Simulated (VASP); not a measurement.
CsBr, 2 atoms in the cell. It takes space group Fm-3m (No. 225, cubic). The conventional cell has a = 7.322 Å, b = 7.322 Å, c = 7.322 Å, α = 90.00°, β = 90.00°, γ = 90.00°. Cs (site symmetry m-3m) has 6 Br at 3.66 Å as nearest neighbours. Around Br (site symmetry m-3m) lie 6 Cs at 3.66 Å. The cell comes from a database or a generator and needn't be the stable form of this composition.

```yaml
Program: VASP 6.6.1
Task: G0W0 quasiparticle levels
Functional: PBE
Potentials_or_basis: VASP PAW PBE potentials, release 64 (Cs_sv_GW, Br_GW)
Cutoff: 450 eV
k_mesh: 3 × 3 × 3
Occupations: gaussian, width 0.01 eV
Spin: no spin polarisation
Cutoff_of_the_response_function: 100
Frequency_points: 48
Empty_bands: 330
GW_scheme: G0W0
GW_iterations: 1
Further_INCAR_settings: ALGO = EVGW0; EDIFF = 1e-08; NBANDS = 338
```

Potentials or basis: VASP PAW PBE potentials, release 64 (Cs_sv_GW, Br_GW).

The run is started by

```sh
$ cat potpaw_PBE.64/Cs_sv_GW/POTCAR potpaw_PBE.64/Br_GW/POTCAR > POTCAR
$ cp INCAR.step1 INCAR
$ mpirun -np 1 vasp_std > vasp.out
$ cp INCAR.step2 INCAR
$ mpirun -np 1 vasp_std > vasp.out
$ cp INCAR.step3 INCAR
$ mpirun -np 1 vasp_std > vasp.out
```

Hardware: 1 thread of Intel(R) Xeon(R) Platinum 8488C (Sapphire Rapids) (shared host).

How long does it take, and how much memory?

Wall time 3.4 min on 1 thread of Intel(R) Xeon(R) Platinum 8488C (Sapphire Rapids), with other jobs on the host, peak memory 0.76 GiB. 
